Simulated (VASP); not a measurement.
# CoOs (P-6m2) in VASP: further runs

Runs on CoOs. Level: PBEsol. Tasks: density of states.

Program: VASP 6.6.1. These are calculated values, not measurements. Logs are shortened: lines on timing, memory, paths and dates and some standing lists are left out, and cuts for length are marked.

### Step 1. The cell of the first run

Symmetry: P-6m2, No. 187, hexagonal system. Conventional cell: a = 2.671 Å, b = 2.671 Å, c = 4.117 Å, α = 90.00°, β = 90.00°, γ = 120.00°. Co (site symmetry -6m2) has 6 Os at 2.57 Å and 6 Co at 2.67 Å within 3.4 Å. Os (site symmetry -6m2) has 6 Co at 2.57 Å and 6 Os at 2.67 Å within 3.4 Å.

### Step 2. Density of states, PBEsol

Contents of POSCAR:

```
CoOs
1.0
    2.6712738749      0.0000000000      0.0000000000
   -1.3356369374      2.3133910361      0.0000000000
    0.0000000000      0.0000000000      4.1165570000
Co Os
1 1
Direct
    0.6666666667      0.3333333333      0.5000000000
    0.3333333333      0.6666666667      0.0000000000
```

Contents of INCAR.step1:

```
SYSTEM = CoOs
ALGO = Normal
EDIFF = 1E-6
ENCUT = 520
GGA = PS
ISIF = 2
ISMEAR = -1
LASPH = .True.
LCHARG = .True.
LMAXMIX = 4
LREAL = .False.
LWAVE = .False.
NBANDS = 16
NELM = 100
PREC = Accurate
SIGMA = 0.1
```

Contents of KPOINTS.step1:

```
k-points
0
Gamma
  14 14 8
  0 0 0
```

Contents of INCAR.step2:

```
SYSTEM = CoOs
ALGO = Normal
EDIFF = 1E-6
ENCUT = 520
GGA = PS
ICHARG = 11
ISIF = 2
ISMEAR = -5
LASPH = .True.
LCHARG = .False.
LMAXMIX = 4
LORBIT = 10
LREAL = .False.
LWAVE = .False.
NEDOS = 2001
NELM = 100
PREC = Accurate
SIGMA = 0.1
```

Contents of KPOINTS.step2:

```
k-points
0
Gamma
  21 21 12
  0 0 0
```

Potentials or basis: VASP PAW PBE potentials, release 64 (Co, Os).

On the command line:

```
cat potpaw_PBE.64/Co/POTCAR potpaw_PBE.64/Os/POTCAR > POTCAR
cp INCAR.step1 INCAR
cp KPOINTS.step1 KPOINTS
mpirun -np 1 vasp_std > vasp.out
cp INCAR.step2 INCAR
cp KPOINTS.step2 KPOINTS
mpirun -np 1 vasp_std > vasp.out
```

OUTCAR:

```text
SYSTEM = CoOs
   EDIFF = 1E-6
   ENCUT = 520
   GGA = PS
   ICHARG = 11
   ISIF = 2
   ISMEAR = -5
   LASPH = .True.
   LORBIT = 10
   LREAL = .False.
   NELM = 100
   PREC = Accurate

 ion  position               nearest neighbor table
   1  0.667  0.333  0.500-   2 2.57   2 2.57   2 2.57   2 2.57   2 2.57   2 2.57
   2  0.333  0.667  0.000-   1 2.57   1 2.57   1 2.57   1 2.57   1 2.57   1 2.57

  LATTYP: Found a hexagonal cell.
 ALAT       =     2.6712738749
 C/A-ratio  =     1.5410464044

  Lattice vectors:

 A1 = (   2.6712738749,   0.0000000000,   0.0000000000)
 A2 = (  -1.3356369374,   2.3133910361,   0.0000000000)
 A3 = (   0.0000000000,   0.0000000000,   4.1165570000)

Analysis of symmetry for initial positions (statically):
=====================================================================
 Subroutine PRICEL returns:
 Original cell was already a primitive cell.

 Routine SETGRP: Setting up the symmetry group for a
 hexagonal supercell.

 Subroutine GETGRP returns: Found 12 space group operations
 (whereof 12 operations were pure point group operations)
 out of a pool of 24 trial point group operations.

The static configuration has the point symmetry D_3h.

Analysis of symmetry for dynamics (positions and initial velocities):
=====================================================================
 Subroutine PRICEL returns:
 Original cell was already a primitive cell.

 Routine SETGRP: Setting up the symmetry group for a
 hexagonal supercell.

 Subroutine GETGRP returns: Found 12 space group operations
 (whereof 12 operations were pure point group operations)
 out of a pool of 24 trial point group operations.

The dynamic configuration has the point symmetry D_3h.

 Subroutine INISYM returns: Found 12 space group operations
 (whereof 12 operations are pure point group operations),
 and found     1 'primitive' translations

----------------------------------------------------------------------------------------

                                     Primitive cell

  volume of cell :      25.4391

  direct lattice vectors                    reciprocal lattice vectors
     2.671273875  0.000000000  0.000000000     0.374353229  0.216132937  0.000000000
    -1.335636937  2.313391036  0.000000000     0.000000000  0.432265875  0.000000000
     0.000000000  0.000000000  4.116557000     0.000000000  0.000000000  0.242921451

  length of vectors
     2.671273875  2.671273875  4.116557000     0.432265875  0.432265875  0.242921451

  position of ions in fractional coordinates (direct lattice)
     0.666666667  0.333333333  0.500000000
     0.333333333  0.666666667  0.000000000

  ion indices of the primitive-cell ions
   primitive index   ion index
                 1           1
                 2           2

----------------------------------------------------------------------------------------

 KPOINTS: k-points

Automatic generation of k-mesh.
 Grid dimensions read from file:
 generate k-points for:   21   21   12

 Generating k-lattice:

  Cartesian coordinates                     Fractional coordinates (reciprocal lattice)
     0.017826344  0.010292045  0.000000000     0.047619048 -0.000000000  0.000000000
     0.000000000  0.020584089  0.000000000     0.000000000  0.047619048  0.000000000
     0.000000000  0.000000000  0.020243454     0.000000000  0.000000000  0.083333333

  Length of vectors
     0.020584089  0.020584089  0.020243454

  Shift w.r.t. Gamma in fractional coordinates (k-lattice)
     0.000000000  0.000000000  0.000000000

 TETIRR: Found   5376 inequivalent tetrahedra from    31752

 Subroutine IBZKPT returns following result:
 ===========================================

 Found    336 irreducible k-points:

 Following reciprocal coordinates:
            Coordinates               Weight
  0.000000  0.000000  0.000000      1.000000
  0.047619 -0.000000  0.000000      6.000000
  0.095238 -0.000000  0.000000      6.000000
  0.142857 -0.000000  0.000000      6.000000
  0.190476 -0.000000  0.000000      6.000000
  0.238095 -0.000000  0.000000      6.000000
[... 16 lines left out ...]
  0.142857  0.095238  0.000000     12.000000
  0.190476  0.095238  0.000000     12.000000
 [... further k-points ...]
   k-points           NKPTS =    336   k-points in BZ     NKDIM =    336   number of bands    NBANDS=     12
   number of dos      NEDOS =   2001   number of ions     NIONS =      2
   total plane-waves  NPLWV =  12800
   dimension x,y,z NGX =    20 NGY =   20 NGZ =   32
   dimension x,y,z NGXF=    40 NGYF=   40 NGZF=   64
   ions per type =               1   1
   NGX,Y,Z   is equivalent  to a cutoff of  12.45, 12.45, 12.92 a.u.
   NGXF,Y,Z  is equivalent  to a cutoff of  24.89, 24.89, 25.85 a.u.
 SYSTEM =  CoOs
   PREC   = accura    normal or accurate (medium, high low for compatibility)
   ISTART =      0    job   : 0-new  1-cont  2-samecut
   ICHARG =     11    charge: 1-file 2-atom 10-const
   ISPIN  =      1    spin polarized calculation?
   LNONCOLLINEAR =      F non collinear calculations
   LSORBIT =      F    spin-orbit coupling
   LASPH  =      T    aspherical Exc in radial PAW
   ENCUT  =  520.0 eV  38.22 Ry    6.18 a.u.   4.97  4.97  7.65*2*pi/ulx,y,z
   NELM   =    100;   NELMIN=  2; NELMDL=  0     # of ELM steps
   EDIFF  = 0.1E-05   stopping-criterion for ELM
   LREAL  =      F    real-space projection
   EDIFFG = 0.1E-04   stopping-criterion for IOM
   NSW    =      0    number of steps for IOM
   IBRION =     -1    ionic relax: 0-MD 1-quasi-New 2-CG
   NFREE  =      0    steps in history (QN), initial steepest desc. (CG)
   ISIF   =      2    stress and relaxation
   ISYM   =      2    0-nonsym 1-usesym 2-fastsym
   POTIM  = 0.5000    time-step for ionic-motion
   TEBEG  =    0.0;   TEEND  =   0.0 temperature during run
   PSTRESS=    0.0 pullay stress
   NELECT =      17.0000    total number of electrons
   NUPDOWN=      -1.0000    fix difference up-down
   EMIN   =  10.00;   EMAX   =-10.00  energy-range for DOS
   EFERMI =   0.00;   METHOD = LEGACY
   ISMEAR =    -5;   SIGMA  =   0.10  broadening in eV -4-tet -1-fermi 0-gaus
   EFERMI_NEDOS =   21; number of points for ismear=-14 and -15
   IALGO  =     38    algorithm
   IMIX   =      4    mixing-type and parameters
     AMIX     =   0.40;   BMIX     =  1.00
     AMIX_MAG =   1.60;   BMIX_MAG =  1.00
  volume/ion in A,a.u.               =      12.72        85.84
  Fermi-wavevector in a.u.,A,eV,Ry     =   1.431278  2.704723 27.872299  2.048556
  Thomas-Fermi vector in A             =   2.551032
   LORBIT       =     10    0 simple, 1 ext, 2 COOP (PROOUT), +10 PAW based schemes
   GGA     = PS    functional components
   LHFCALC =     F    Hartree Fock is set to
   AEXX    =    0.0000 exact exchange contribution
   IVDW    =     0    specifies the selected vdW correction
   LEPSILON=     F    determine dielectric tensor
   LRPA    =     F    only Hartree local field effects (RPA)
 non-spin polarized calculation
 Fermi weights with tetrahedron method with Bloechl corrections
  energy-cutoff  :      520.00
  volume of cell :       25.44
 maximum number of plane-waves:       705
 NGX is ok and might be reduce to    20

 number of electron      17.0000002 magnetization

 Free energy of the ion-electron system (eV)
  ---------------------------------------------------
  ext. energy  EPLUGINS =         0.00000000
  ---------------------------------------------------
  free energy    TOTEN  =       -19.64976033 eV

  energy without entropy =      -19.64976033  energy(sigma->0) =      -19.64976033

 E-fermi :   9.2647     XC(G=0): -13.7563

 val. band max:        9.3111696671   @ k =   0.0000   0.0000   0.0833
 cond. band min:       9.2598621866   @ k =   0.2857   0.2857   0.0000
 fundamental gap:     -0.0513074805
 Fermi energy:         9.2647362650

 k-point     1 :       0.0000    0.0000    0.0000
  band No.  band energies     occupation
      1      -0.7584      2.00000
      2       2.9162      2.00000
      3       6.6267      2.00000
      4       6.6267      2.00000
      5       7.4016      2.00000
      6       7.8030      2.00000
      7       7.8030      2.00000
      8       7.8046      2.00000
      9       7.8046      2.00000
     10       9.5888      0.55983
     11      10.3975      0.00000
     12      10.3975      0.00000

 k-point     2 :       0.0476   -0.0000    0.0000
  band No.  band energies     occupation
      1      -0.6660      2.00000
      2       2.9809      2.00000
      3       6.5036      2.00000
      4       6.7103      2.00000
      5       7.4718      2.00000
      6       7.7543      2.00000
      7       7.7700      2.00000
      8       7.7876      2.00000
      9       7.8354      2.00000
     10       8.9963      2.00552
     11      10.4069      0.00000
     12      11.0717      0.00000

 k-point     3 :       0.0952   -0.0000    0.0000
  band No.  band energies     occupation
      1      -0.3953      2.00000
      2       3.1672      2.00000
      3       6.2188      2.00000
      4       6.9568      2.00000
      5       7.5288      2.00000
      6       7.5918      2.00000
      7       7.6763      2.00000
      8       7.7693      2.00000
      9       7.9280      2.00000
     10       8.3168      2.00000
     11      10.4320      0.00000
     12      12.0762      0.00000
[... 286 lines left out ...]
 k-point    23 :       0.1429    0.0952    0.0000
  band No.  band energies     occupation
      1       0.8289      2.00000
      2       3.9291      2.00000
      3       5.3757      2.00000
      4       6.0986      2.00000
      5       7.1807      2.00000
      6       7.4878      2.00000
      7       7.8761      2.00000
      8       8.0088      2.00000
      9       8.1231      2.00000
     10       8.6335      2.15140
     11      10.4562      0.00000
     12      14.6427      0.00000

 k-point    24 :       0.1905    0.0952    0.0000
  band No.  band energies     occupation
      1       1.4506      2.00000
      2       4.1330      2.00000
      3       5.2744      2.00000
      4       5.5299      2.00000
      5       7.0014      2.00000
      6       7.4338      2.00000
      7       7.7743      2.00000
      8       8.2873      2.00000
      9       8.4022      2.00000
     10       9.2807      0.79380
     11      10.4572      0.00000
     12      15.6687      0.00000

 [... further k-points ...]
[... 5 lines left out ...]
  --------------------------------------------------------------------------------------
  -------------------------------------------------------------------------------------
  Total       -2.7067467     -2.7067467     -2.6694177     -0.0000000      0.0000000      0.0000000
  in kB     -170.4733910   -170.4733910   -168.1223769     -0.0000000      0.0000000      0.0000000
  external PRESSURE =    -169.6897196 kB  Pullay stress =       0.0000000 kB

 VOLUME and BASIS-vectors are now :
 -----------------------------------------------------------------------------
  energy-cutoff  :      520.00
  volume of cell :       25.44
      direct lattice vectors                 reciprocal lattice vectors
     2.671273875  0.000000000  0.000000000     0.374353229  0.216132937  0.000000000
    -1.335636937  2.313391036  0.000000000     0.000000000  0.432265875  0.000000000
     0.000000000  0.000000000  4.116557000     0.000000000  0.000000000  0.242921451

 POSITION                                       TOTAL-FORCE (eV/Angst)
 -----------------------------------------------------------------------------------
      1.33564      0.77113      2.05828        -0.000000      0.000000      0.000000
     -0.00000      1.54226      0.00000         0.000000      0.000000      0.000000
 -----------------------------------------------------------------------------------
    total drift:                               -0.001272      0.000734     -0.000000

  FREE ENERGIE OF THE ION-ELECTRON SYSTEM (eV)
  ---------------------------------------------------
  free  energy   TOTEN  =       -19.6497603290 eV

  energy  without entropy=      -19.6497603290  energy(sigma->0) =      -19.64976033

 total charge

# of ion       s       p       d       tot
------------------------------------------
    1        0.449   0.530   7.296   8.275
    2        0.689   0.746   5.979   7.415
--------------------------------------------------
tot          1.137   1.277  13.276  15.690
```

It took 92 s on 1 thread of Intel Xeon Platinum 8259CL at 2.50GHz (Skylake/Cascade Lake), shared host; peak memory 0.25 GiB.

Results:

```
Valence electrons inside the program's atomic spheres : Co 8.28; Os 7.42
```

Caveat: the PAW data sets were made with another functional, which shifts forces and pressure a little; spin-orbit coupling is left out, which moves the levels of the heavy elements; tetrahedron occupations give inexact forces and stress in metals. Spin polarisation is off, so any magnetic state and its effect on volume and gap are missing.

[end of part 1 of 2]
